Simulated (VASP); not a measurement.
# TaRh3 (P4/mmm) in VASP: notebook

One crystal, TaRh3, is run at these levels: PBEsol; tasks: single point.

All numbers are computed with VASP 6.6.1; they aren't measurements. Logs are shortened: lines on timing, memory, paths and dates and some standing lists are left out, and cuts for length are marked.

### 1 The cell of the first run

It takes space group P4/mmm (No. 123, tetragonal). The conventional cell has a = 3.942 Å, b = 3.942 Å, c = 3.846 Å, α = 90.00°, β = 90.00°, γ = 90.00°. Ta (site symmetry 4/mmm) is surrounded by 12 Rh at 2.75 to 2.79 Å. Around Rh (site symmetry mmm) lie 4 Ta at 2.75 Å and 8 Rh at 2.75 to 2.79 Å. Rh (site symmetry 4/mmm) has 8 Rh at 2.75 Å and 4 Ta at 2.79 Å as nearest neighbours.

### 2 Single point, PBEsol (strain +0.0250 x Voigt [1, 1, 0, 0, 0, 0], atoms carried along)

INCAR reads:

```
SYSTEM = TaRh3
ALGO = Normal
EDIFF = 1E-6
ENCUT = 520
GGA = PS
ISIF = 2
ISMEAR = 0
LASPH = .TRUE.
LCHARG = .FALSE.
LREAL = .FALSE.
LWAVE = .FALSE.
NBANDS = 36
NELM = 100
PREC = Accurate
SIGMA = 0.15
```

KPOINTS reads:

```
k-points
0
G
  12 12 12
  0 0 0
```

POSCAR reads:

```
TaRh3
1.0
    3.9420672057      0.0000000000      0.0000000000
    0.0000000000      3.9420672057      0.0000000000
    0.0000000000      0.0000000000      3.8459192251
Ta Rh
1 3
Direct
    0.0000000000      0.0000000000      0.0000000000
    0.0000000000      0.5000000000      0.5000000000
    0.5000000000      0.0000000000      0.5000000000
    0.5000000000      0.5000000000      0.0000000000
```

Potentials or basis: VASP PAW PBE potentials, release 64 (Ta_pv, Rh_pv).

Command:

```sh
$ cat potpaw_PBE.64/Ta_pv/POTCAR potpaw_PBE.64/Rh_pv/POTCAR > POTCAR
$ mpirun -np 1 vasp_std > vasp.out
```

OUTCAR:

```text
SYSTEM = TaRh3
   EDIFF = 1E-6
   ENCUT = 520
   GGA = PS
   ISIF = 2
   ISMEAR = 0
   LASPH = .TRUE.
   LREAL = .FALSE.
   NELM = 100
   PREC = Accurate

 ion  position               nearest neighbor table
   1  0.000  0.000  0.000-   2 2.75   3 2.75   2 2.75   3 2.75   2 2.75   2 2.75   3 2.75   3 2.75
                             4 2.79   4 2.79   4 2.79   4 2.79
   2  0.000  0.500  0.500-   1 2.75   4 2.75   1 2.75   4 2.75   1 2.75   1 2.75   4 2.75   4 2.75
                             3 2.79   3 2.79   3 2.79   3 2.79
   3  0.500  0.000  0.500-   1 2.75   4 2.75   1 2.75   4 2.75   4 2.75   4 2.75   1 2.75   1 2.75
                             2 2.79   2 2.79   2 2.79   2 2.79
   4  0.500  0.500  0.000-   2 2.75   3 2.75   2 2.75   3 2.75   3 2.75   3 2.75   2 2.75   2 2.75
                             1 2.79   1 2.79   1 2.79   1 2.79

  LATTYP: Found a simple tetragonal cell.
 ALAT       =     3.9420672057
 C/A-ratio  =     0.9756097561

  Lattice vectors:

 A1 = (   3.9420672057,   0.0000000000,   0.0000000000)
 A2 = (   0.0000000000,   3.9420672057,   0.0000000000)
 A3 = (   0.0000000000,   0.0000000000,   3.8459192251)

Analysis of symmetry for initial positions (statically):
=====================================================================
 Subroutine PRICEL returns:
 Original cell was already a primitive cell.

 Routine SETGRP: Setting up the symmetry group for a
 simple tetragonal supercell.

 Subroutine GETGRP returns: Found 16 space group operations
 (whereof 16 operations were pure point group operations)
 out of a pool of 16 trial point group operations.

The static configuration has the point symmetry D_4h.

Analysis of symmetry for dynamics (positions and initial velocities):
=====================================================================
 Subroutine PRICEL returns:
 Original cell was already a primitive cell.

 Routine SETGRP: Setting up the symmetry group for a
 simple tetragonal supercell.

 Subroutine GETGRP returns: Found 16 space group operations
 (whereof 16 operations were pure point group operations)
 out of a pool of 16 trial point group operations.

The dynamic configuration has the point symmetry D_4h.

 Subroutine INISYM returns: Found 16 space group operations
 (whereof 16 operations are pure point group operations),
 and found     1 'primitive' translations

----------------------------------------------------------------------------------------

                                     Primitive cell

  volume of cell :      59.7652

  direct lattice vectors                    reciprocal lattice vectors
     3.942067206  0.000000000  0.000000000     0.253674011  0.000000000  0.000000000
     0.000000000  3.942067206  0.000000000     0.000000000  0.253674011  0.000000000
     0.000000000  0.000000000  3.845919225     0.000000000  0.000000000  0.260015861

  length of vectors
     3.942067206  3.942067206  3.845919225     0.253674011  0.253674011  0.260015861

  position of ions in fractional coordinates (direct lattice)
     0.000000000  0.000000000  0.000000000
     0.000000000  0.500000000  0.500000000
     0.500000000  0.000000000  0.500000000
     0.500000000  0.500000000  0.000000000

  ion indices of the primitive-cell ions
   primitive index   ion index
                 1           1
                 2           2
                 3           3
                 4           4

----------------------------------------------------------------------------------------

 KPOINTS: k-points

Automatic generation of k-mesh.
 Grid dimensions read from file:
 generate k-points for:   12   12   12

 Generating k-lattice:

  Cartesian coordinates                     Fractional coordinates (reciprocal lattice)
     0.021139501  0.000000000  0.000000000     0.083333333  0.000000000  0.000000000
     0.000000000  0.021139501  0.000000000     0.000000000  0.083333333  0.000000000
     0.000000000  0.000000000  0.021667988     0.000000000  0.000000000  0.083333333

  Length of vectors
     0.021139501  0.021139501  0.021667988

  Shift w.r.t. Gamma in fractional coordinates (k-lattice)
     0.000000000  0.000000000  0.000000000

 Subroutine IBZKPT returns following result:
 ===========================================

 Found    196 irreducible k-points:

 Following reciprocal coordinates:
            Coordinates               Weight
  0.000000  0.000000  0.000000      1.000000
  0.083333  0.000000  0.000000      4.000000
  0.166667  0.000000  0.000000      4.000000
  0.250000  0.000000  0.000000      4.000000
  0.333333  0.000000  0.000000      4.000000
  0.416667  0.000000  0.000000      4.000000
[... 16 lines left out ...]
  0.333333  0.333333  0.000000      4.000000
  0.416667  0.333333  0.000000      8.000000
 [... further k-points ...]
   k-points           NKPTS =    196   k-points in BZ     NKDIM =    196   number of bands    NBANDS=     36
   number of dos      NEDOS =    301   number of ions     NIONS =      4
   total plane-waves  NPLWV =  27000
   dimension x,y,z NGX =    30 NGY =   30 NGZ =   30
   dimension x,y,z NGXF=    60 NGYF=   60 NGZF=   60
   ions per type =               1   3
   NGX,Y,Z   is equivalent  to a cutoff of  12.65, 12.65, 12.97 a.u.
   NGXF,Y,Z  is equivalent  to a cutoff of  25.30, 25.30, 25.94 a.u.
 SYSTEM =  TaRh3
   PREC   = accura    normal or accurate (medium, high low for compatibility)
   ISTART =      0    job   : 0-new  1-cont  2-samecut
   ICHARG =      2    charge: 1-file 2-atom 10-const
   ISPIN  =      1    spin polarized calculation?
   LNONCOLLINEAR =      F non collinear calculations
   LSORBIT =      F    spin-orbit coupling
   LASPH  =      T    aspherical Exc in radial PAW
   ENCUT  =  520.0 eV  38.22 Ry    6.18 a.u.   7.33  7.33  7.15*2*pi/ulx,y,z
   NELM   =    100;   NELMIN=  2; NELMDL= -5     # of ELM steps
   EDIFF  = 0.1E-05   stopping-criterion for ELM
   LREAL  =      F    real-space projection
   EDIFFG = 0.1E-04   stopping-criterion for IOM
   NSW    =      0    number of steps for IOM
   IBRION =     -1    ionic relax: 0-MD 1-quasi-New 2-CG
   NFREE  =      0    steps in history (QN), initial steepest desc. (CG)
   ISIF   =      2    stress and relaxation
   ISYM   =      2    0-nonsym 1-usesym 2-fastsym
   POTIM  = 0.5000    time-step for ionic-motion
   TEBEG  =    0.0;   TEEND  =   0.0 temperature during run
   PSTRESS=    0.0 pullay stress
   NELECT =      56.0000    total number of electrons
   NUPDOWN=      -1.0000    fix difference up-down
   EMIN   =  10.00;   EMAX   =-10.00  energy-range for DOS
   EFERMI =   0.00;   METHOD = LEGACY
   ISMEAR =     0;   SIGMA  =   0.15  broadening in eV -4-tet -1-fermi 0-gaus
   EFERMI_NEDOS =   21; number of points for ismear=-14 and -15
   IALGO  =     38    algorithm
   IMIX   =      4    mixing-type and parameters
     AMIX     =   0.40;   BMIX     =  1.00
     AMIX_MAG =   1.60;   BMIX_MAG =  1.00
  volume/ion in A,a.u.               =      14.94       100.83
  Fermi-wavevector in a.u.,A,eV,Ry     =   1.601971  3.027287 34.916802  2.566313
  Thomas-Fermi vector in A             =   2.698866
   LORBIT       =      0    0 simple, 1 ext, 2 COOP (PROOUT), +10 PAW based schemes
   GGA     = PS    functional components
   LHFCALC =     F    Hartree Fock is set to
   AEXX    =    0.0000 exact exchange contribution
   IVDW    =     0    specifies the selected vdW correction
   LEPSILON=     F    determine dielectric tensor
   LRPA    =     F    only Hartree local field effects (RPA)
 non-spin polarized calculation
 Gauss-broadening in eV      SIGMA  =   0.15
  energy-cutoff  :      520.00
  volume of cell :       59.77
 maximum number of plane-waves:      1630
 NGX is ok and might be reduce to    30
   NGX = 15   NGY = 15   NGZ = 15

 number of electron      55.9999994 magnetization

 Free energy of the ion-electron system (eV)
  ---------------------------------------------------
  ext. energy  EPLUGINS =         0.00000000
  ---------------------------------------------------
  free energy    TOTEN  =       -39.32743572 eV

  energy without entropy =      -39.30307825  energy(sigma->0) =      -39.31525699

 E-fermi :   9.7490     XC(G=0): -13.7167

 val. band max:        9.7428307238   @ k =   0.1667   0.0000   0.1667
 cond. band min:       9.7512345702   @ k =   0.5000   0.4167   0.5000
 fundamental gap:      0.0084038464
 Fermi energy:         9.7490051862

 k-point     1 :       0.0000    0.0000    0.0000
  band No.  band energies     occupation
      1     -36.7846      2.00000
      2     -36.7846      2.00000
      3     -36.7755      2.00000
      4     -36.5972      2.00000
      5     -36.5782      2.00000
      6     -36.5782      2.00000
[... 28 lines left out ...]
     35      14.1173      0.00000
     36      14.1173      0.00000

 k-point     2 :       0.0833    0.0000    0.0000
  band No.  band energies     occupation
      1     -36.7808      2.00000
      2     -36.7788      2.00000
      3     -36.7718      2.00000
      4     -36.5983      2.00000
      5     -36.5805      2.00000
      6     -36.5784      2.00000
[... 28 lines left out ...]
     35      14.3397      0.00000
     36      14.6198      0.00000

 k-point     3 :       0.1667    0.0000    0.0000
  band No.  band energies     occupation
      1     -36.7695      2.00000
      2     -36.7618      2.00000
      3     -36.7614      2.00000
      4     -36.6014      2.00000
      5     -36.5874      2.00000
      6     -36.5789      2.00000
[... 28 lines left out ...]
     35      15.2012      0.00000
     36      15.5408      0.00000

 k-point     4 :       0.2500    0.0000    0.0000
  band No.  band energies     occupation
      1     -36.7520      2.00000
      2     -36.7455      2.00000
      3     -36.7355      2.00000
      4     -36.6070      2.00000
      5     -36.5993      2.00000
      6     -36.5792      2.00000
[... 28 lines left out ...]
     35      16.2181      0.00000
     36      16.5866      0.00000

 k-point     5 :       0.3333    0.0000    0.0000
  band No.  band energies     occupation
      1     -36.7300      2.00000
      2     -36.7269      2.00000
      3     -36.7032      2.00000
      4     -36.6157      2.00000
      5     -36.6151      2.00000
      6     -36.5781      2.00000
[... 655 lines left out ...]
 k-point    22 :       0.5000    0.2500    0.0000
  band No.  band energies     occupation
      1     -36.7530      2.00000
      2     -36.6911      2.00000
      3     -36.6706      2.00000
      4     -36.6273      2.00000
      5     -36.5831      2.00000
      6     -36.5573      2.00000
[... 28 lines left out ...]
     35      15.8907      0.00000
     36      16.8023      0.00000

 k-point    23 :       0.3333    0.3333    0.0000
  band No.  band energies     occupation
      1     -36.7718      2.00000
      2     -36.6775      2.00000
      3     -36.6762      2.00000
      4     -36.6189      2.00000
      5     -36.6157      2.00000
      6     -36.5321      2.00000
[... 28 lines left out ...]
     35      14.8696      0.00000
     36      16.7792      0.00000

 k-point    24 :       0.4167    0.3333    0.0000
  band No.  band energies     occupation
      1     -36.7751      2.00000
      2     -36.6848      2.00000
      3     -36.6597      2.00000
      4     -36.6231      2.00000
      5     -36.5957      2.00000
      6     -36.5524      2.00000
[... 28 lines left out ...]
     35      14.9306      0.00000
     36      16.3369      0.00000

 [... further k-points ...]

------------------------ aborting loop because EDIFF is reached ----------------------------------------

  FORCE on cell =-STRESS in cart. coord.  units (eV):
  Direction    XX          YY          ZZ          XY          YZ          ZX
  --------------------------------------------------------------------------------------
  -------------------------------------------------------------------------------------
  Total       -5.3921800     -5.3921800     -3.3722361      0.0000000      0.0000000      0.0000000
  in kB     -144.5528831   -144.5528831    -90.4024822      0.0000000      0.0000000      0.0000000
  external PRESSURE =    -126.5027495 kB  Pullay stress =       0.0000000 kB

 VOLUME and BASIS-vectors are now :
 -----------------------------------------------------------------------------
  energy-cutoff  :      520.00
  volume of cell :       59.77
      direct lattice vectors                 reciprocal lattice vectors
     3.942067206  0.000000000  0.000000000     0.253674011  0.000000000  0.000000000
     0.000000000  3.942067206  0.000000000     0.000000000  0.253674011  0.000000000
     0.000000000  0.000000000  3.845919225     0.000000000  0.000000000  0.260015861

 POSITION                                       TOTAL-FORCE (eV/Angst)
 -----------------------------------------------------------------------------------
      0.00000      0.00000      0.00000         0.000000      0.000000      0.000000
      0.00000      1.97103      1.92296         0.000000      0.000000      0.000000
      1.97103      0.00000      1.92296         0.000000      0.000000      0.000000
      1.97103      1.97103      0.00000         0.000000      0.000000      0.000000
 -----------------------------------------------------------------------------------
    total drift:                                0.000000      0.000000     -0.000000

  FREE ENERGIE OF THE ION-ELECTRON SYSTEM (eV)
  ---------------------------------------------------
  free  energy   TOTEN  =       -39.3274357208 eV

  energy  without entropy=      -39.3030782538  energy(sigma->0) =      -39.31525699
```

Run time: 3.3 min. Hardware: 1 thread of AMD EPYC 9R45 (Zen 5), shared host; peak memory 0.4 GiB.

Results:

| Quantity | Value |
| --- | --- |
| Free energy | -39.3274 eV |
| Pressure | -12.7 GPa |
| Band gap on the k mesh | none (metal or under the smearing width) |

Stress tensor (GPa, compression positive):
```
-14.46   0.00   0.00
  0.00 -14.46   0.00
  0.00   0.00  -9.04
```

Caveat: the PAW data sets were made with another functional, which shifts forces and pressure a little. The run has no spin-orbit coupling, so splittings on Ta are missing.

### 3 Single point, PBEsol (strain +0.0750 x Voigt [1, 1, 0, 0, 0, 0], atoms carried along)

INCAR reads:

```
  PREC = Accurate
  ENCUT = 520
  EDIFF = 1E-7
  ISMEAR = 0
  SIGMA = 0.15
  LREAL = F
  LASPH = T
  NELM = 100
  ALGO = Normal
  ISIF = 2
  LWAVE = F
  LCHARG = T
  GGA = PS
  LELF = T
  LVHAR = T
  NBANDS = 36
```

KPOINTS reads:

```
regular mesh
0
Gamma
  12 12 12
```

POSCAR: that of step 2 with these lines changed.

```diff
@@ -2,4 +2,4 @@
 1.0
-    3.9420672057      0.0000000000      0.0000000000
-    0.0000000000      3.9420672057      0.0000000000
+    4.1343631670      0.0000000000      0.0000000000
+    0.0000000000      4.1343631670      0.0000000000
     0.0000000000      0.0000000000      3.8459192251
```

Potentials or basis: VASP PAW PBE potentials, release 64 (Ta_pv, Rh_pv).

Command:

```sh
$ cat potpaw_PBE.64/Ta_pv/POTCAR potpaw_PBE.64/Rh_pv/POTCAR > POTCAR
$ mpirun -np 1 vasp_std > vasp.out
```

Run time: 3.7 min. Hardware: 1 thread of AMD EPYC 9R45 (Zen 5), shared host; peak memory 0.44 GiB.

It converged, with:

| Item | Value |
| --- | --- |
| Free energy | -38.4071 eV |
| Pressure | -29.3 GPa |
| Band gap on the k mesh | none (metal or under the smearing width) |

Stress tensor (GPa, compression positive):
```
-32.97   0.00   0.00
  0.00 -32.97   0.00
  0.00   0.00 -21.93
```

Levels at points of the mesh, in eV from the Fermi level:
| k point | band 24 | band 25 | band 26 | band 27 | band 28 | band 29 | band 30 | band 31 | band 32 | band 33 |
| --- | --- | --- | --- | --- | --- | --- | --- | --- | --- | --- |
| (0.00, 0.00, 0.00) | -0.13 | 0.32 | 0.44 | 0.91 | 0.91 | 2.52 | 2.52 | 2.52 | 2.65 | 3.46 |
| (0.50, 0.00, 0.00) | -1.41 | -1.13 | -1.06 | -0.99 | -0.08 | 0.80 | 0.84 | 0.91 | 1.28 | 1.80 |
| (0.50, 0.50, 0.00) | -1.98 | -1.58 | -1.58 | -1.53 | -1.18 | -0.96 | 1.17 | 1.17 | 1.31 | 2.07 |
| (0.00, 0.00, 0.50) | -1.37 | -1.26 | -0.95 | -0.82 | -0.46 | 0.44 | 0.44 | 0.45 | 1.55 | 1.87 |
| (0.50, 0.00, 0.50) | -1.91 | -1.46 | -1.36 | -1.18 | -0.88 | -0.73 | 1.16 | 1.35 | 1.71 | 2.62 |
| (0.50, 0.50, 0.50) | -1.41 | 0.30 | 0.30 | 0.61 | 0.68 | 0.75 | 0.75 | 0.86 | 2.28 | 2.28 |

Caveat: so large a pressure means that the cell lies far from this level's equilibrium, or that cutoff or potentials fall short; the potentials were made for another functional, which shifts forces and pressure.

### 4 Single point, PBEsol (strain -0.1000 x Voigt [1, 1, 0, 0, 0, 0], atoms carried along)

INCAR reads:

```
PREC = Accurate ; ENCUT = 520
EDIFF = 1E-6 ; ISMEAR = 0
SIGMA = 0.15 ; LREAL = F
LASPH = T ; NELM = 100
ALGO = Normal ; ISIF = 2
LWAVE = F ; LCHARG = F
GGA = PS ; NBANDS = 36
```

KPOINTS reads:

```
Automatic mesh
0
Gamma
  12 12 12
```

POSCAR: that of step 3 with these lines changed.

```diff
@@ -2,4 +2,4 @@
 1.0
-    4.1343631670      0.0000000000      0.0000000000
-    0.0000000000      4.1343631670      0.0000000000
+    3.4613273026      0.0000000000      0.0000000000
+    0.0000000000      3.4613273026      0.0000000000
     0.0000000000      0.0000000000      3.8459192251
```

Command:

```sh
$ cat potpaw_PBE.64/Ta_pv/POTCAR potpaw_PBE.64/Rh_pv/POTCAR > POTCAR
$ mpirun -np 1 vasp_std > vasp.out
```

Wall time 2.4 min (1 thread of AMD EPYC 9R45 (Zen 5), shared host); peak memory 0.34 GiB.

Results (log left out):

```yaml
Free_energy: -36.1232 eV
Pressure: 104.8 GPa
Band_gap_on_the_k_mesh: none (metal or under the smearing width)
```

Stress tensor (GPa, compression positive):
```
121.45   0.00   0.00
  0.00 121.45   0.00
  0.00   0.00  71.48
```

Levels at points of the mesh, in eV from the Fermi level:
| k point | band 24 | band 25 | band 26 | band 27 | band 28 | band 29 | band 30 | band 31 | band 32 | band 33 |
| --- | --- | --- | --- | --- | --- | --- | --- | --- | --- | --- |
| (0.00, 0.00, 0.00) | 0.02 | 0.61 | 0.89 | 0.89 | 2.26 | 2.49 | 3.69 | 4.32 | 5.01 | 5.01 |
| (0.50, 0.00, 0.00) | -2.14 | -2.00 | -1.76 | -1.70 | -0.83 | 0.40 | 0.45 | 0.92 | 1.95 | 2.27 |
| (0.50, 0.50, 0.00) | -3.06 | -2.81 | -2.24 | -2.24 | -1.18 | -0.99 | 1.87 | 1.87 | 2.23 | 4.90 |
| (0.00, 0.00, 0.50) | -3.04 | -2.03 | -1.53 | -1.53 | 0.35 | 1.01 | 1.26 | 1.26 | 2.26 | 3.22 |
| (0.50, 0.00, 0.50) | -3.50 | -2.61 | -2.50 | -2.40 | -2.00 | -1.76 | 1.30 | 1.40 | 1.71 | 3.71 |
| (0.50, 0.50, 0.50) | -2.22 | 0.43 | 0.52 | 0.87 | 0.87 | 1.24 | 1.32 | 1.32 | 3.41 | 3.94 |

Caveat: the cell as given lies far from equilibrium; so large a pressure means that the cell lies far from this level's equilibrium, or that cutoff or potentials fall short; the potentials were made for another functional, which shifts forces and pressure.

(Continued in part 2 of 2.)
